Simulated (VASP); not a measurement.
# RbBH4 (C222) in VASP: dielectric tensor with PBE

Aim: the dielectric tensor of RbBH4 with PBE.

Everything below comes from runs of VASP 6.6.1. Logs are shortened: lines on timing, memory, paths and dates and some standing lists are left out, and cuts for length are marked.

### Step 1. The cell of the first run

Symmetry: C222, No. 21, orthorhombic system. The conventional cell has a = 5.134 Å, b = 5.368 Å, c = 3.910 Å, α = 90.00°, β = 90.00°, γ = 90.00°. Within 3.4 Å of Rb (site symmetry 222) lie 16 H at 2.39 to 3.36 Å and 8 B at 3.23 to 3.32 Å. Within 1.6 Å of B (site symmetry 222) lie 4 H at 1.18 Å. Within 1.6 Å of H (site symmetry 1) lie 1 B at 1.18 Å.

### Step 2. Dielectric tensor, PBE

The input, INCAR:

```
ALGO     = Normal         # electronic algorithm
EDIFF    = 1E-8           # SCF threshold, eV
ENCUT    = 520            # plane-wave cutoff, eV
GGA      = PE             # functional
ISIF     = 2              # what is computed and relaxed
ISMEAR   = 0              # smearing method
LASPH    = True           # aspherical terms in the spheres
LCHARG   = False          # write CHGCAR
LEPSILON = True           # dielectric tensor by DFPT
LREAL    = False          # projectors in reciprocal space
LWAVE    = False          # write WAVECAR
NELM     = 100            # most SCF steps
PREC     = Accurate       # precision mode
SIGMA    = 0.01           # smearing width, eV
```

The input, KPOINTS:

```
k-points
0
Gamma
  8 8 7
```

The input, POSCAR:

```
RbBH4
1.0
    2.5671500000     -2.6839500000      0.0000000000
    2.5671500000      2.6839500000      0.0000000000
    0.0000000000      0.0000000000      3.9098000000
Rb B H
1 1 4
Direct
    0.0000000000      0.0000000000      0.0000000000
    0.5000000000      0.5000000000      0.5000000000
    0.7637433708      0.5021019256      0.6705743000
    0.2362566292      0.4978980744      0.6705743000
    0.4978980744      0.2362566292      0.3294257000
    0.5021019256      0.7637433708      0.3294257000
```

Potentials or basis: VASP PAW PBE potentials, release 64 (Rb_sv, B, H).

Started as:

```
$ cat potpaw_PBE.64/Rb_sv/POTCAR potpaw_PBE.64/B/POTCAR potpaw_PBE.64/H/POTCAR > POTCAR
$ mpirun -np 1 vasp_std > vasp.out
```

OUTCAR:

```text
EDIFF = 1E-8
   ENCUT = 520
   GGA = PE
   ISIF = 2
   ISMEAR = 0
   LASPH = True
   LEPSILON = True
   LREAL = False
   NELM = 100
   PREC = Accurate

 ion  position               nearest neighbor table
   1  0.000  0.000  0.000-   3 2.39   4 2.39   5 2.39   6 2.39   6 2.46   3 2.46   4 2.46   5 2.46
                             2 3.23   2 3.23   2 3.23   2 3.23   3 3.30   4 3.30   5 3.30   6 3.30
   2  0.500  0.500  0.500-   3 1.18   4 1.18   5 1.18   6 1.18   1 3.23   1 3.23   1 3.23   1 3.23
                             1 3.32   1 3.32   1 3.32   1 3.32
   3  0.764  0.502  0.671-   2 1.18   1 2.39   1 2.46   1 3.30
   4  0.236  0.498  0.671-   2 1.18   1 2.39   1 2.46   1 3.30
   5  0.498  0.236  0.329-   2 1.18   1 2.39   1 2.46   1 3.30
   6  0.502  0.764  0.329-   2 1.18   1 2.39   1 2.46   1 3.30

  LATTYP: Found a base centered orthorhombic cell.
 ALAT       =     5.1343000000
 B/A-ratio  =     1.0454979257
 C/A-ratio  =     0.7615059502

  Lattice vectors:

 A1 = (   2.5671500000,  -2.6839500000,   0.0000000000)
 A2 = (   2.5671500000,   2.6839500000,   0.0000000000)
 A3 = (   0.0000000000,   0.0000000000,   3.9098000000)

Analysis of symmetry for initial positions (statically):
=====================================================================
 Subroutine PRICEL returns:
 Original cell was already a primitive cell.

 Routine SETGRP: Setting up the symmetry group for a
 base centered orthorhombic supercell.

 Subroutine GETGRP returns: Found  4 space group operations
 (whereof  4 operations were pure point group operations)
 out of a pool of  8 trial point group operations.

The static configuration has the point symmetry D_2 .

Analysis of symmetry for dynamics (positions and initial velocities):
=====================================================================
 Subroutine PRICEL returns:
 Original cell was already a primitive cell.

 Routine SETGRP: Setting up the symmetry group for a
 base centered orthorhombic supercell.

 Subroutine GETGRP returns: Found  4 space group operations
 (whereof  4 operations were pure point group operations)
 out of a pool of  8 trial point group operations.

The dynamic configuration has the point symmetry D_2 .

 Subroutine INISYM returns: Found  4 space group operations
 (whereof  4 operations are pure point group operations),
 and found     1 'primitive' translations

----------------------------------------------------------------------------------------

                                     Primitive cell
[... 540 lines left out ...]
  free  energy   TOTEN  =       -22.1835412380 eV

  energy  without entropy=      -22.1835412380  energy(sigma->0) =      -22.18354124

 HEAD OF MICROSCOPIC STATIC DIELECTRIC TENSOR (INDEPENDENT PARTICLE, excluding Hartree and local field effects)
 ------------------------------------------------------
           3.273989     0.000000     0.000000
           0.000000     3.289101     0.000000
           0.000000     0.000000     3.136114
 ------------------------------------------------------

 Free energy of the ion-electron system (eV)
  ---------------------------------------------------
  ---------------------------------------------------
  free energy    TOTEN  =        -0.34925345 eV

  energy without entropy =       -0.34925345

------------------------ aborting loop because EDIFF is reached ----------------------------------------

--------------------------------------- Ionic step        2  -------------------------------------------

------------------------ aborting loop because EDIFF is reached ----------------------------------------

--------------------------------------- Ionic step        3  -------------------------------------------

 Free energy of the ion-electron system (eV)
  ---------------------------------------------------
  ---------------------------------------------------
  free energy    TOTEN  =        -0.32191079 eV

  energy without entropy =       -0.32191079

------------------------ aborting loop because EDIFF is reached ----------------------------------------

 PIEZOELECTRIC TENSOR FIELD DIRECTION 3  (e Angst)
 -----------------------------------------------------------------------------
    -0.00012  0.56522  0.00000           ( -0.00000 -0.02273  0.00000)
     0.56522 -0.00023  0.00000           ( -0.02273 -0.00000  0.00000)
     0.00000  0.00000 -0.00031           (  0.00000  0.00000 -0.00000)

 PIEZOELECTRIC TENSOR FIELD DIRECTION 3  (C/m^2)
 -----------------------------------------------------------------------------
    -0.00004  0.16808  0.00000
     0.16808 -0.00007  0.00000
     0.00000  0.00000 -0.00009

 MACROSCOPIC STATIC DIELECTRIC TENSOR (including local field effects in DFT)
 ------------------------------------------------------
           3.104786     0.000000     0.000000
           0.000000     3.103542     0.000000
           0.000000     0.000000     2.923776
 ------------------------------------------------------

 PIEZOELECTRIC TENSOR (including local field effects)  for field in x, y, z        (e  Angst)
          XX          YY          ZZ          XY          YZ          ZX
  --------------------------------------------------------------------------------
  x     0.00000     0.00000     0.00000     0.00000     0.31781     0.00000
  y     0.00000     0.00000     0.00000     0.00000     0.00000     0.33012
  z     0.00000     0.00000     0.00000     0.56522     0.00000     0.00000

 PIEZOELECTRIC TENSOR (including local field effects)  for field in x, y, z        (C/m^2)
          XX          YY          ZZ          XY          YZ          ZX
  --------------------------------------------------------------------------------
  x     0.00000     0.00000     0.00000     0.00000     0.09451     0.00000
  y     0.00000     0.00000     0.00000     0.00000     0.00000     0.09817
  z     0.00000     0.00000     0.00000     0.16808     0.00000     0.00000

 BORN EFFECTIVE CHARGES (including local field effects) (in |e|, cummulative output)
 ---------------------------------------------------------------------------------
 ion    1
    1     1.19890     0.00000     0.00000
    2     0.00000     1.18677     0.00000
    3     0.00000     0.00000     1.24788
 ion    2
    1    -0.04424     0.00000     0.00000
    2     0.00000    -0.03335     0.00000
    3     0.00000     0.00000     0.06508
 ion    3
    1    -0.28866     0.09674    -0.15768
    2     0.09454    -0.28836     0.16651
    3    -0.13970     0.14881    -0.32824
 ion    4
    1    -0.28866     0.09674     0.15768
    2     0.09454    -0.28836    -0.16651
    3     0.13970    -0.14881    -0.32824
 ion    5
    1    -0.28866    -0.09674    -0.15768
    2    -0.09454    -0.28836    -0.16651
    3    -0.13970    -0.14881    -0.32824
 ion    6
    1    -0.28866    -0.09674     0.15768
    2    -0.09454    -0.28836     0.16651
    3     0.13970     0.14881    -0.32824
```

OSZICAR:

```text
N       E                     dE             d eps       ncg     rms          rms(c)
DAV:   1     0.512574187962E+02    0.51257E+02   -0.75031E+03  2016   0.121E+03
DAV:   2    -0.226773380091E+02   -0.73935E+02   -0.68901E+02  2816   0.194E+02
DAV:   3    -0.258498839683E+02   -0.31725E+01   -0.31589E+01  2708   0.414E+01
DAV:   4    -0.259170988073E+02   -0.67215E-01   -0.67192E-01  2844   0.551E+00
[... 11 lines left out ...]
RMM:  10    -0.321912507053E+00   -0.58342E-05   -0.10275E-06  8358   0.226E-03    0.234E-04
RMM:  11    -0.321911740087E+00    0.76697E-06   -0.28582E-06  8191   0.942E-04    0.708E-05
RMM:  12    -0.321910105326E+00    0.16348E-05   -0.26589E-07  7967   0.470E-04    0.762E-05
RMM:  13    -0.321910479643E+00   -0.37432E-06   -0.25102E-07  7247   0.280E-04    0.378E-05
RMM:  14    -0.321910790641E+00   -0.31100E-06   -0.11433E-07  5107   0.213E-04    0.123E-05
RMM:  15    -0.321910794635E+00   -0.39948E-08   -0.12838E-08  4029   0.195E-04    0.878E-06
```

It took 11 min on 1 thread of Intel Xeon Platinum 8259CL at 2.50GHz (Skylake/Cascade Lake), shared host; peak memory 0.4 GiB.

What came out:

```
Band gap on the k mesh                  : 5.12 eV (least direct gap 5.18 eV)
Electronic dielectric tensor (diagonal) : 3.10, 3.10, 2.92
Born charges (mean of the diagonal)     : Rb +1.21; B -0.00; H -0.30 e
```

Electronic dielectric tensor:
```
3.10 0.00 0.00
0.00 3.10 0.00
0.00 0.00 2.92
```

Born effective charge tensors (e):
atom 1, Rb
```
1.20 0.00 0.00
0.00 1.19 0.00
0.00 0.00 1.25
```
atom 2, B
```
-0.04  0.00  0.00
 0.00 -0.03  0.00
 0.00  0.00  0.07
```
atom 3, H
```
-0.29  0.10 -0.16
 0.09 -0.29  0.17
-0.14  0.15 -0.33
```
atom 4, H
```
-0.29  0.10  0.16
 0.09 -0.29 -0.17
 0.14 -0.15 -0.33
```
atom 5, H
```
-0.29 -0.10 -0.16
-0.09 -0.29 -0.17
-0.14 -0.15 -0.33
```
atom 6, H
```
-0.29 -0.10  0.16
-0.09 -0.29  0.17
 0.14  0.15 -0.33
```

A k mesh can miss the band edges.
